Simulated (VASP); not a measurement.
# SbPd (P6_3/mmc) in VASP: a series of runs

Runs on SbPd. Level: PBEsol. Tasks: single point, relaxation of cell and atoms.

All numbers are computed with VASP 6.6.1; they aren't measurements. Logs are shortened: lines on timing, memory, paths and dates and some standing lists are left out, and cuts for length are marked.

## (1) The cell of the first run

Symmetry: P6_3/mmc, No. 194, hexagonal system. The conventional cell has a = 4.088 Å, b = 4.088 Å, c = 5.572 Å, α = 90.00°, β = 90.00°, γ = 120.00°. Within 3.7 Å of Sb (site symmetry -6m2) lie 6 Pd at 2.74 Å and 6 Sb at 3.65 Å. Pd (site symmetry -3m) has 6 Sb at 2.74 Å and 2 Pd at 2.79 Å within 3.6 Å.

## (2) Single point, PBEsol

File INCAR:

```
SYSTEM = SbPd
PREC = Accurate
ENCUT = 520
EDIFF = 1E-6
ISMEAR = 0
SIGMA = 0.1
LREAL = .FALSE.
LASPH = .TRUE.
NELM = 100
ALGO = Normal
ISIF = 2
LWAVE = .FALSE.
LCHARG = .FALSE.
GGA = PS
NBANDS = 23
```

File KPOINTS:

```
Automatic mesh
0
G
  12 12 8
  0 0 0
```

File POSCAR:

```
SbPd
1.0
    4.0876598448      0.0000000000      0.0000000000
   -2.0438299224      3.5400172677      0.0000000000
    0.0000000000      0.0000000000      5.5724367402
Sb Pd
2 2
Direct
    0.3333333333      0.6666666667      0.2500000000
    0.6666666667      0.3333333333      0.7500000000
    0.0000000000      0.0000000000      0.0000000000
    0.0000000000      0.0000000000      0.5000000000
```

Potentials or basis: VASP PAW PBE potentials, release 64 (Sb, Pd).

Launch:

```
$ cat potpaw_PBE.64/Sb/POTCAR potpaw_PBE.64/Pd/POTCAR > POTCAR
$ mpirun -np 1 vasp_std > vasp.out
```

OUTCAR:

```text
SYSTEM = SbPd
   PREC = Accurate
   ENCUT = 520
   EDIFF = 1E-6
   ISMEAR = 0
   LREAL = .FALSE.
   LASPH = .TRUE.
   NELM = 100
   ISIF = 2
   GGA = PS

 ion  position               nearest neighbor table
   1  0.333  0.667  0.250-   3 2.74   4 2.74   3 2.74   4 2.74   3 2.74   4 2.74   2 3.65   2 3.65
                             2 3.65   2 3.65   2 3.65   2 3.65
   2  0.667  0.333  0.750-   3 2.74   4 2.74   3 2.74   4 2.74   3 2.74   4 2.74   1 3.65   1 3.65
                             1 3.65   1 3.65   1 3.65   1 3.65
   3  0.000  0.000  0.000-   1 2.74   2 2.74   2 2.74   1 2.74   2 2.74   1 2.74   4 2.79   4 2.79

   4  0.000  0.000  0.500-   1 2.74   2 2.74   2 2.74   1 2.74   2 2.74   1 2.74   3 2.79   3 2.79

  LATTYP: Found a hexagonal cell.
 ALAT       =     4.0876598448
 C/A-ratio  =     1.3632339656

  Lattice vectors:

 A1 = (   4.0876598448,   0.0000000000,   0.0000000000)
 A2 = (  -2.0438299224,   3.5400172677,   0.0000000000)
 A3 = (   0.0000000000,   0.0000000000,   5.5724367402)

Analysis of symmetry for initial positions (statically):
=====================================================================
 Subroutine PRICEL returns:
 Original cell was already a primitive cell.

 Routine SETGRP: Setting up the symmetry group for a
 hexagonal supercell.

 Subroutine GETGRP returns: Found 24 space group operations
 (whereof 12 operations were pure point group operations)
 out of a pool of 24 trial point group operations.

The static configuration has the point symmetry D_3d.
 The point group associated with its full space group is D_6h.

Analysis of symmetry for dynamics (positions and initial velocities):
=====================================================================
 Subroutine PRICEL returns:
 Original cell was already a primitive cell.

 Routine SETGRP: Setting up the symmetry group for a
 hexagonal supercell.

 Subroutine GETGRP returns: Found 24 space group operations
 (whereof 12 operations were pure point group operations)
 out of a pool of 24 trial point group operations.

The dynamic configuration has the point symmetry D_3d.
 The point group associated with its full space group is D_6h.

 Subroutine INISYM returns: Found 24 space group operations
 (whereof 12 operations are pure point group operations),
 and found     1 'primitive' translations

----------------------------------------------------------------------------------------

                                     Primitive cell

  volume of cell :      80.6353

  direct lattice vectors                    reciprocal lattice vectors
     4.087659845  0.000000000  0.000000000     0.244638751  0.141242249  0.000000000
    -2.043829922  3.540017268  0.000000000     0.000000000  0.282484498  0.000000000
     0.000000000  0.000000000  5.572436740     0.000000000  0.000000000  0.179454707

  length of vectors
     4.087659845  4.087659845  5.572436740     0.282484498  0.282484498  0.179454707

  position of ions in fractional coordinates (direct lattice)
     0.333333333  0.666666667  0.250000000
     0.666666667  0.333333333  0.750000000
     0.000000000  0.000000000  0.000000000
     0.000000000  0.000000000  0.500000000

  ion indices of the primitive-cell ions
   primitive index   ion index
                 1           1
                 2           2
                 3           3
                 4           4

----------------------------------------------------------------------------------------

 KPOINTS: Automatic mesh

Automatic generation of k-mesh.
 Grid dimensions read from file:
 generate k-points for:   12   12    8

 Generating k-lattice:

  Cartesian coordinates                     Fractional coordinates (reciprocal lattice)
     0.020386563  0.011770187  0.000000000     0.083333333 -0.000000000  0.000000000
     0.000000000  0.023540375  0.000000000     0.000000000  0.083333333  0.000000000
     0.000000000  0.000000000  0.022431838     0.000000000  0.000000000  0.125000000

  Length of vectors
     0.023540375  0.023540375  0.022431838

  Shift w.r.t. Gamma in fractional coordinates (k-lattice)
     0.000000000  0.000000000  0.000000000

 Subroutine IBZKPT returns following result:
 ===========================================

 Found     95 irreducible k-points:

 Following reciprocal coordinates:
            Coordinates               Weight
  0.000000  0.000000  0.000000      1.000000
  0.083333  0.000000  0.000000      6.000000
  0.166667  0.000000  0.000000      6.000000
  0.250000 -0.000000  0.000000      6.000000
  0.333333  0.000000  0.000000      6.000000
  0.416667 -0.000000  0.000000      6.000000
[... 16 lines left out ...]
  0.250000 -0.000000  0.125000     12.000000
  0.333333  0.000000  0.125000     12.000000
 [... further k-points ...]
   k-points           NKPTS =     95   k-points in BZ     NKDIM =     95   number of bands    NBANDS=     23
   number of dos      NEDOS =    301   number of ions     NIONS =      4
   total plane-waves  NPLWV =  37800
   dimension x,y,z NGX =    30 NGY =   30 NGZ =   42
   dimension x,y,z NGXF=    60 NGYF=   60 NGZF=   84
   ions per type =               2   2
   NGX,Y,Z   is equivalent  to a cutoff of  12.20, 12.20, 12.53 a.u.
   NGXF,Y,Z  is equivalent  to a cutoff of  24.40, 24.40, 25.06 a.u.
 SYSTEM =  SbPd
   PREC   = accura    normal or accurate (medium, high low for compatibility)
   ISTART =      0    job   : 0-new  1-cont  2-samecut
   ICHARG =      2    charge: 1-file 2-atom 10-const
   ISPIN  =      1    spin polarized calculation?
   LNONCOLLINEAR =      F non collinear calculations
   LSORBIT =      F    spin-orbit coupling
   LASPH  =      T    aspherical Exc in radial PAW
   ENCUT  =  520.0 eV  38.22 Ry    6.18 a.u.   7.60  7.60 10.36*2*pi/ulx,y,z
   NELM   =    100;   NELMIN=  2; NELMDL= -5     # of ELM steps
   EDIFF  = 0.1E-05   stopping-criterion for ELM
   LREAL  =      F    real-space projection
   EDIFFG = 0.1E-04   stopping-criterion for IOM
   NSW    =      0    number of steps for IOM
   IBRION =     -1    ionic relax: 0-MD 1-quasi-New 2-CG
   NFREE  =      0    steps in history (QN), initial steepest desc. (CG)
   ISIF   =      2    stress and relaxation
   ISYM   =      2    0-nonsym 1-usesym 2-fastsym
   POTIM  = 0.5000    time-step for ionic-motion
   TEBEG  =    0.0;   TEEND  =   0.0 temperature during run
   PSTRESS=    0.0 pullay stress
   NELECT =      30.0000    total number of electrons
   NUPDOWN=      -1.0000    fix difference up-down
   EMIN   =  10.00;   EMAX   =-10.00  energy-range for DOS
   EFERMI =   0.00;   METHOD = LEGACY
   ISMEAR =     0;   SIGMA  =   0.10  broadening in eV -4-tet -1-fermi 0-gaus
   EFERMI_NEDOS =   21; number of points for ismear=-14 and -15
   IALGO  =     38    algorithm
   IMIX   =      4    mixing-type and parameters
     AMIX     =   0.40;   BMIX     =  1.00
     AMIX_MAG =   1.60;   BMIX_MAG =  1.00
  volume/ion in A,a.u.               =      20.16       136.04
  Fermi-wavevector in a.u.,A,eV,Ry     =   1.177444  2.225046 18.862759  1.386374
  Thomas-Fermi vector in A             =   2.313790
   LORBIT       =      0    0 simple, 1 ext, 2 COOP (PROOUT), +10 PAW based schemes
   GGA     = PS    functional components
   LHFCALC =     F    Hartree Fock is set to
   AEXX    =    0.0000 exact exchange contribution
   IVDW    =     0    specifies the selected vdW correction
   LEPSILON=     F    determine dielectric tensor
   LRPA    =     F    only Hartree local field effects (RPA)
 non-spin polarized calculation
 Gauss-broadening in eV      SIGMA  =   0.10
  energy-cutoff  :      520.00
  volume of cell :       80.64
 maximum number of plane-waves:      2193
   NGX = 15   NGY = 15   NGZ = 21

 number of electron      29.9999999 magnetization

 Free energy of the ion-electron system (eV)
  ---------------------------------------------------
  ext. energy  EPLUGINS =         0.00000000
  ---------------------------------------------------
  free energy    TOTEN  =       -22.90567478 eV

  energy without entropy =      -22.89760004  energy(sigma->0) =      -22.90163741

 E-fermi :   9.4564     XC(G=0): -11.4748

 val. band max:        9.4452533159   @ k =   0.0833   0.0000   0.0000
 cond. band min:       9.4678608337   @ k =   0.3333   0.0833   0.5000
 fundamental gap:      0.0226075178
 Fermi energy:         9.4563893137

 k-point     1 :       0.0000    0.0000    0.0000
  band No.  band energies     occupation
      1      -2.7125      2.00000
      2       0.6867      2.00000
      3       3.2737      2.00000
      4       4.1688      2.00000
      5       4.1688      2.00000
      6       4.6317      2.00000
[... 15 lines left out ...]
     22      15.3465      0.00000
     23      18.0024      0.00000

 k-point     2 :       0.0833    0.0000    0.0000
  band No.  band energies     occupation
      1      -2.6328      2.00000
      2       0.6332      2.00000
      3       3.3691      2.00000
      4       4.1920      2.00000
      5       4.2719      2.00000
      6       4.6225      2.00000
[... 15 lines left out ...]
     22      15.6747      0.00000
     23      17.2222      0.00000

 k-point     3 :       0.1667    0.0000    0.0000
  band No.  band energies     occupation
      1      -2.3980      2.00000
      2       0.4931      2.00000
      3       3.6481      2.00000
      4       4.2486      2.00000
      5       4.5378      2.00000
      6       4.5841      2.00000
[... 15 lines left out ...]
     22      16.4966      0.00000
     23      16.5898      0.00000
[... 495 lines left out ...]
 k-point    23 :       0.2500   -0.0000    0.1250
  band No.  band energies     occupation
      1      -1.9582      2.00000
      2       0.1767      2.00000
      3       3.9480      2.00000
      4       4.3532      2.00000
      5       4.4569      2.00000
      6       4.9324      2.00000
[... 15 lines left out ...]
     22      16.4996      0.00000
     23      16.9112      0.00000

 k-point    24 :       0.3333    0.0000    0.1250
  band No.  band energies     occupation
      1      -1.4841      2.00000
      2       0.0289      2.00000
      3       3.8605      2.00000
      4       4.3482      2.00000
      5       4.3690      2.00000
      6       4.8490      2.00000
[... 15 lines left out ...]
     22      16.4160      0.00000
     23      17.8827      0.00000

 [... further k-points ...]

------------------------ aborting loop because EDIFF is reached ----------------------------------------

  FORCE on cell =-STRESS in cart. coord.  units (eV):
  Direction    XX          YY          ZZ          XY          YZ          ZX
  --------------------------------------------------------------------------------------
  -------------------------------------------------------------------------------------
  Total       -0.0797579     -0.0797579     -0.0903737      0.0000000      0.0000000      0.0000000
  in kB       -1.5847434     -1.5847434     -1.7956736      0.0000000      0.0000000      0.0000000
  external PRESSURE =      -1.6550535 kB  Pullay stress =       0.0000000 kB

 VOLUME and BASIS-vectors are now :
 -----------------------------------------------------------------------------
  energy-cutoff  :      520.00
  volume of cell :       80.64
      direct lattice vectors                 reciprocal lattice vectors
     4.087659845  0.000000000  0.000000000     0.244638751  0.141242249  0.000000000
    -2.043829922  3.540017268  0.000000000     0.000000000  0.282484498  0.000000000
     0.000000000  0.000000000  5.572436740     0.000000000  0.000000000  0.179454707

 POSITION                                       TOTAL-FORCE (eV/Angst)
 -----------------------------------------------------------------------------------
     -0.00000      2.36001      1.39311        -0.000000     -0.000000      0.000000
      2.04383      1.18001      4.17933        -0.000000      0.000000      0.000000
      0.00000      0.00000      0.00000         0.000000     -0.000000      0.000000
      0.00000      0.00000      2.78622         0.000000     -0.000000      0.000000
 -----------------------------------------------------------------------------------
    total drift:                               -0.000000      0.000000     -0.000000

  FREE ENERGIE OF THE ION-ELECTRON SYSTEM (eV)
  ---------------------------------------------------
  free  energy   TOTEN  =       -22.9056747820 eV

  energy  without entropy=      -22.8976000429  energy(sigma->0) =      -22.90163741
```

It took 95 s on 1 thread of Intel Xeon 6975P-C (Granite Rapids), shared host; peak memory 0.29 GiB.

Results:

```
Free energy            : -22.9057 eV
Pressure               : -0.2 GPa
Band gap on the k mesh : zero (bands 15 and 16 overlap by 4.07 eV)
```

Caveat: the PAW data sets were made with another functional, which shifts forces and pressure a little; spin-orbit coupling is left out, which moves the levels of the heavy elements.

## (3) Relaxation of cell and atoms, PBEsol

This run uses another cell than the first one, of 20.10 Å³/atom.

File INCAR:

```
  ALGO = Normal
  EDIFF = 1E-6
  EDIFFG = -0.005
  ENCUT = 600
  GGA = PS
  IBRION = 2
  ISIF = 3
  ISMEAR = 0
  LASPH = T
  LCHARG = F
  LREAL = F
  LWAVE = F
  NELM = 100
  NSW = 100
  PREC = Accurate
  SIGMA = 0.1
```

File KPOINTS:

```
k-points
0
Gamma
  12 12 8
```

File POSCAR:

```
SbPd
1.0
    4.0753000000      0.0000000000      0.0000000000
   -2.0376500000      3.5293133280      0.0000000000
    0.0000000000      0.0000000000      5.5910000000
Sb Pd
2 2
Direct
    0.3333333333      0.6666666667      0.2500000000
    0.6666666667      0.3333333333      0.7500000000
    0.0000000000      0.0000000000      0.0000000000
    0.0000000000      0.0000000000      0.5000000000
```

Potentials or basis: VASP PAW PBE potentials, release 64 (Sb, Pd).

Launch:

```
$ cat potpaw_PBE.64/Sb/POTCAR potpaw_PBE.64/Pd/POTCAR > POTCAR
$ mpirun -np 1 vasp_std > vasp.out
```

It took 5.7 min on 1 thread of Intel Xeon 6975P-C (Granite Rapids), shared host; peak memory 0.36 GiB.

It converged, with:

- Free energy: -22.9060 eV
- Relaxed volume: 20.13 Å³/atom
- Relaxed cell: a = 4.086 Å, b = 4.086 Å, c = 5.569 Å, α = 90.00°, β = 90.00°, γ = 120.00°
- Space group after relaxing (to 0.1 Å): P6_3/mmc (No. 194)
- Energy gained by relaxing: 0.2 meV/atom
- Ionic steps: 9
- Pressure after relaxing: 0.0 GPa
- Band gap on the k mesh: zero (bands 15 and 16 overlap by 4.08 eV)

Step by step:
| step | energy change (eV) | largest force (eV/Å) | pressure (GPa) | volume (Å³) |
| --- | --- | --- | --- | --- |
| 1 | 0.0000 | 0.0000 | 0.17 | 80.42 |
| 2 | -0.0005 | 0.0000 | -0.19 | 80.67 |
| 3 | -0.0005 | 0.0000 | -0.23 | 80.68 |
| 4 | -0.0007 | 0.0000 | 0.02 | 80.50 |
| 5 | -0.0007 | 0.0000 | -0.04 | 80.54 |
| 6 | -0.0007 | 0.0000 | -0.05 | 80.55 |
| 7 | -0.0007 | 0.0000 | -0.15 | 80.62 |
| 8 | -0.0007 | 0.0000 | -0.04 | 80.55 |
| 9 | -0.0008 | 0.0000 | 0.01 | 80.51 |

Final structure:
```xyz
4
Lattice="4.0856 0.0000 0.0000 -2.0428 3.5383 0.0000 0.0000 0.0000 5.5693" Properties=species:S:1:pos:R:3 pbc="T T T"
Sb    0.0000    2.3588    1.3923
Sb    2.0428    1.1794    4.1770
Pd   -2.0428    3.5383    0.0000
Pd   -2.0428    3.5383    2.7847
```

Levels at points of the mesh, in eV from the Fermi level:
```tsv
k point	band 11	band 12	band 13	band 14	band 15	band 16	band 17	band 18	band 19
(0.00, 0.00, 0.00)	-2.35	-2.35	-0.07	0.54	0.54	2.66	3.03	3.14	3.14
(0.50, 0.00, 0.00)	-2.92	-2.50	-2.37	-2.33	-2.31	-0.73	1.58	4.01	4.34
(0.00, 0.00, 0.50)	-3.33	-3.33	-0.53	-0.53	2.29	2.29	2.29	2.29	5.32
(0.50, 0.00, 0.50)	-3.05	-3.05	-2.73	-2.73	0.43	0.43	1.84	1.84	4.52
```

Caveat: the PAW data sets were made with another functional, which shifts forces and pressure a little; spin-orbit coupling is left out, which moves the levels of the heavy elements.

## (4) Single point, PBEsol

File INCAR:

```
SYSTEM = SbPd
PREC     = Accurate       ! precision mode
ENCUT    = 520            ! plane-wave cutoff, eV
EDIFF    = 1E-6           ! SCF threshold, eV
ISMEAR   = -1             ! smearing method
SIGMA    = 0.15           ! smearing width, eV
LREAL    = .FALSE.        ! projectors in reciprocal space
LASPH    = .TRUE.         ! aspherical terms in the spheres
NELM     = 100            ! most SCF steps
ALGO     = Normal         ! electronic algorithm
ISIF     = 2              ! what is computed and relaxed
LWAVE    = .FALSE.        ! write WAVECAR
LCHARG   = .FALSE.        ! write CHGCAR
GGA      = PS             ! functional
NBANDS   = 23             ! bands
```

File KPOINTS:

```
regular mesh
0
G
  12 12 8
  0 0 0
```

File POSCAR:

```
SbPd
1.0
    4.0948575228      0.0000000000      0.0000000000
   -2.0474287614      3.5462506397      0.0000000000
    0.0000000000      0.0000000000      5.5618879141
Sb Pd
2 2
Direct
    0.3333333333      0.6666666667      0.2500000000
    0.6666666667      0.3333333333      0.7500000000
    0.0000000000      0.0000000000      0.0000000000
    0.0000000000      0.0000000000      0.5000000000
```

Launch:

```
$ cat potpaw_PBE.64/Sb/POTCAR potpaw_PBE.64/Pd/POTCAR > POTCAR
$ mpirun -np 1 vasp_std > vasp.out
```

Wall time 67 s (1 thread of Intel Xeon 6975P-C (Granite Rapids), shared host); peak memory 0.3 GiB.

The run converged. Its results:

```yaml
Free_energy: -22.9685 eV
Pressure: -0.1 GPa
Band_gap_on_the_k_mesh: zero (bands 15 and 16 overlap by 4.06 eV)
```

Levels at points of the mesh, in eV from the Fermi level:
| k point | band 13 | band 14 | band 15 | band 16 | band 17 | band 18 |
| --- | --- | --- | --- | --- | --- | --- |
| (0.00, 0.00, 0.00) | -0.05 | 0.54 | 0.54 | 2.69 | 3.02 | 3.13 |
| (0.50, 0.00, 0.00) | -2.36 | -2.30 | -2.30 | -0.73 | 1.60 | 4.02 |
| (0.00, 0.00, 0.50) | -0.51 | -0.51 | 2.29 | 2.29 | 2.29 | 2.29 |
| (0.50, 0.00, 0.50) | -2.71 | -2.71 | 0.44 | 0.44 | 1.83 | 1.83 |

Caveat: the PAW data sets were made with another functional, which shifts forces and pressure a little; spin-orbit coupling is left out, which moves the levels of the heavy elements.

## (5) Overview

```tsv
task	cell	cutoff (eV)	smearing	gap on the mesh (eV)	pressure (GPa)
single point	a = 4.088, b = 4.088, c = 5.572 Å, angles 90.0, 90.0, 120.0°, 4 atoms	520	gaussian 0.1 eV	none	-0.2
relaxation of cell and atoms	relaxed from a = 4.075, b = 4.075, c = 5.591 Å, angles 90.0, 90.0, 120.0°, 4 atoms	600	gaussian 0.1 eV	none	0.0
single point	a = 4.095, b = 4.095, c = 5.562 Å, angles 90.0, 90.0, 120.0°, 4 atoms	520	fermi-dirac 0.15 eV	none	-0.1
```

Alike in all rows: level PBEsol; potentials or basis VASP PAW PBE potentials, release 64 (Sb, Pd); no spin polarisation; k mesh 12 × 12 × 8.

Caveats: the PAW data sets were made with another functional, which shifts forces and pressure a little; spin-orbit coupling is left out, which moves the levels of the heavy elements.

Absolute energies hang on the potentials; compare differences alone.

The gap in the log of VASP goes by the Fermi energy; the results here count the filled bands.